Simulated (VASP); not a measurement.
# BN, excitations by TDDFT: which settings are enough?

BN, P6_3/mmc (no. 194), 4 atoms in the cell. PBE, TDDFT by the Casida equation; PAW potentials N_GW, B_GW (PBE set). VASP 6.6.1.

Wanted: first bright excitation within 0.05 eV; spectrum broadened by 0.3 eV (imaginary part of ε) within 12 %.

Kernel: local xc kernel.

POSCAR:
```
BN
1.0
    2.4982400000      0.0000000000      0.0000000000
   -1.2491200000      2.1635393048      0.0000000000
    0.0000000000      0.0000000000      6.6357000000
N B
2 2
Direct
    0.6666666667      0.3333333333      0.2500000000
    0.3333333333      0.6666666667      0.7500000000
    0.6666666667      0.3333333333      0.7500000000
    0.3333333333      0.6666666667      0.2500000000
```

The series start from Conduction bands in the pairs: 8; Valence bands in the pairs: 3; Largest pair energy, which also ends the spectrum (eV): 25; Cutoff of the response function (eV): 150; Grid for exchange-like terms: Normal; k mesh: 6 × 6 × 2. Each series keeps the choices made before it, and each single choice may use up half of a tolerance. Times cover all steps of a run.

## Conduction bands in the pairs

| Conduction bands in the pairs | First bright excitation (eV) | Spectrum broadened by 0.3 eV (imaginary part of ε), largest deviation against the largest value | Time (s) |
|---|---|---|---|
| 2 | 4.671 | 73 % | 4.4 |
| 4 | 4.671 | 25 % | 5.1 |
| 8 | 4.671 | 12 % | 7.2 |
| 12 | 4.671 | 0.11 % | 10 |
| 16 (reference) | 4.671 | 0 % | 12 |

Chosen: 12, the loosest value from which every tighter one stays within half of the tolerance.

## Valence bands in the pairs

| Valence bands in the pairs | First bright excitation (eV) | Spectrum broadened by 0.3 eV (imaginary part of ε), largest deviation against the largest value | Time (s) |
|---|---|---|---|
| 1 | 4.671 | 71 % | 5.5 |
| 2 | 4.671 | 54 % | 7.2 |
| 3 | 4.671 | 34 % | 10 |
| 4 | 4.671 | 14 % | 13 |
| 6 (reference) | 4.671 | 0 % | 25 |

Chosen: 6; the next looser run is off by more than half of the tolerance, so convergence isn't shown beyond this value.

## Largest pair energy, which also ends the spectrum (eV)

| Largest pair energy, which also ends the spectrum (eV) | First bright excitation (eV) | Spectrum broadened by 0.3 eV (imaginary part of ε), largest deviation against the largest value | Time (s) |
|---|---|---|---|
| 6 | 4.671 | 100 % | 4.4 |
| 9 | 4.671 | 98 % | 6.9 |
| 13 | 4.671 | 98 % | 11 |
| 18 | 4.671 | 41 % | 13 |
| 25 (reference) | 4.671 | 0 % | 25 |

Chosen: 25; the next looser run is off by more than half of the tolerance, so convergence isn't shown beyond this value.

## Cutoff of the response function (eV)

| Cutoff of the response function (eV) | First bright excitation (eV) | Spectrum broadened by 0.3 eV (imaginary part of ε), largest deviation against the largest value | Time (s) |
|---|---|---|---|
| 40 | 4.671 | 4.3 % | 24 |
| 80 | 4.671 | 1.9 % | 24 |
| 120 | 4.671 | 1.6 % | 27 |
| 150 | 4.671 | 0.41 % | 25 |
| 200 (reference) | 4.671 | 0 % | 27 |

Chosen: 40.

## Grid for exchange-like terms

| Grid for exchange-like terms | First bright excitation (eV) | Spectrum broadened by 0.3 eV (imaginary part of ε), largest deviation against the largest value | Time (s) |
|---|---|---|---|
| Normal | 4.671 | 0 % | 24 |
| Fast | 4.671 | 0 % | 24 |

Chosen: Normal; no other choice that stays within half of the tolerance saves 30 % of the time.

## k mesh

| k mesh | First bright excitation (eV) | Spectrum broadened by 0.3 eV (imaginary part of ε), largest deviation against the largest value | Time (s) |
|---|---|---|---|
| 4 × 4 × 1 | 5.723 | 64 % | 3.0 |
| 6 × 6 × 2 | 4.671 | 34 % | 24 |
| 8 × 8 × 4 (reference) | 4.696 | 0 % | 890 |

Chosen: 8 × 8 × 4; the next looser run is off by more than half of the tolerance, so convergence isn't shown beyond this value.

## All choices together

| Input | First bright excitation (eV) | Spectrum broadened by 0.3 eV (imaginary part of ε), largest deviation against the largest value | Time (s) |
|---|---|---|---|
| default band counts on the coarsest mesh (naive) | 5.723 | 65 % | 3.1 |
| chosen settings | 4.696 | 5.3 % | 890 |
| reference settings throughout | 4.696 | 0 % | 1084 |

The chosen settings stay within the tolerance of the reference run, but the reference itself isn't shown to be converged in: Valence bands in the pairs, Largest pair energy, which also ends the spectrum (eV), k mesh.

## The input

INCAR.step1:
```
SYSTEM = BN
ALGO = Normal
CSHIFT = 0.1
EDIFF = 1E-7
ENCUT = 420
GGA = PE
ISMEAR = 0
KPAR = 4
LASPH = .True.
LCHARG = .False.
LOPTICS = .True.
LWAVE = .True.
NBANDS = 28
NEDOS = 2000
PREC = Accurate
SIGMA = 0.02
```

INCAR.step2:
```
SYSTEM = BN
ALGO = TDHF
ANTIRES = 0
CSHIFT = 0.15
EDIFF = 1E-7
ENCUT = 420
ENCUTGW = 40
GGA = PE
IBSE = 2
ISMEAR = 0
ISTART = 1
KPAR = 4
LADDER = .False.
LASPH = .True.
LCHARG = .False.
LFXC = .True.
LHARTREE = .True.
LWAVE = .False.
NBANDS = 28
NBANDSO = 6
NBANDSV = 12
NBSEEIG = 4
NOMEGA = 1000
OMEGAMAX = 25
PREC = Accurate
PRECFOCK = Normal
SIGMA = 0.02
```

KPOINTS:
```
Automatic mesh
0
Gamma
  8 8 4
  0 0 0
```

Commands (each step's output is kept before the next begins):
```
cat potpaw_PBE.64/N_GW/POTCAR potpaw_PBE.64/B_GW/POTCAR > POTCAR
cp INCAR.step1 INCAR
mpirun -np 4 vasp_std > vasp.out
cp INCAR.step2 INCAR
mpirun -np 4 vasp_std > vasp.out
```

Limits: The 8×8×4 mesh is coarse for a spectrum: peaks stand apart that a denser mesh merges; the pairs hold 6 valence and 12 conduction bands, and what lies beyond is missing from ε; ε and the spectrum are means over the tensor's diagonal, which can differ by direction here.

The chosen input took VASP 6.6.1 890 s on 4 cores (Intel Xeon 6975P-C (Granite Rapids)), a shared host.

## An input that fails: OMEGAMAX 0.5

VASP's message: The number of conduction band and valence band pairs is zero. This indicates that NBANDSV or NBANDSO are not properly set up. The VASP default is to set them to the number of occupied orbitals. Try to set them manually. It is also possible that OMEGAMAX is too small; please increase ….

Changes against the starting input:
```
(step 2)
- OMEGAMAX = 25
+ OMEGAMAX = 0.5
```
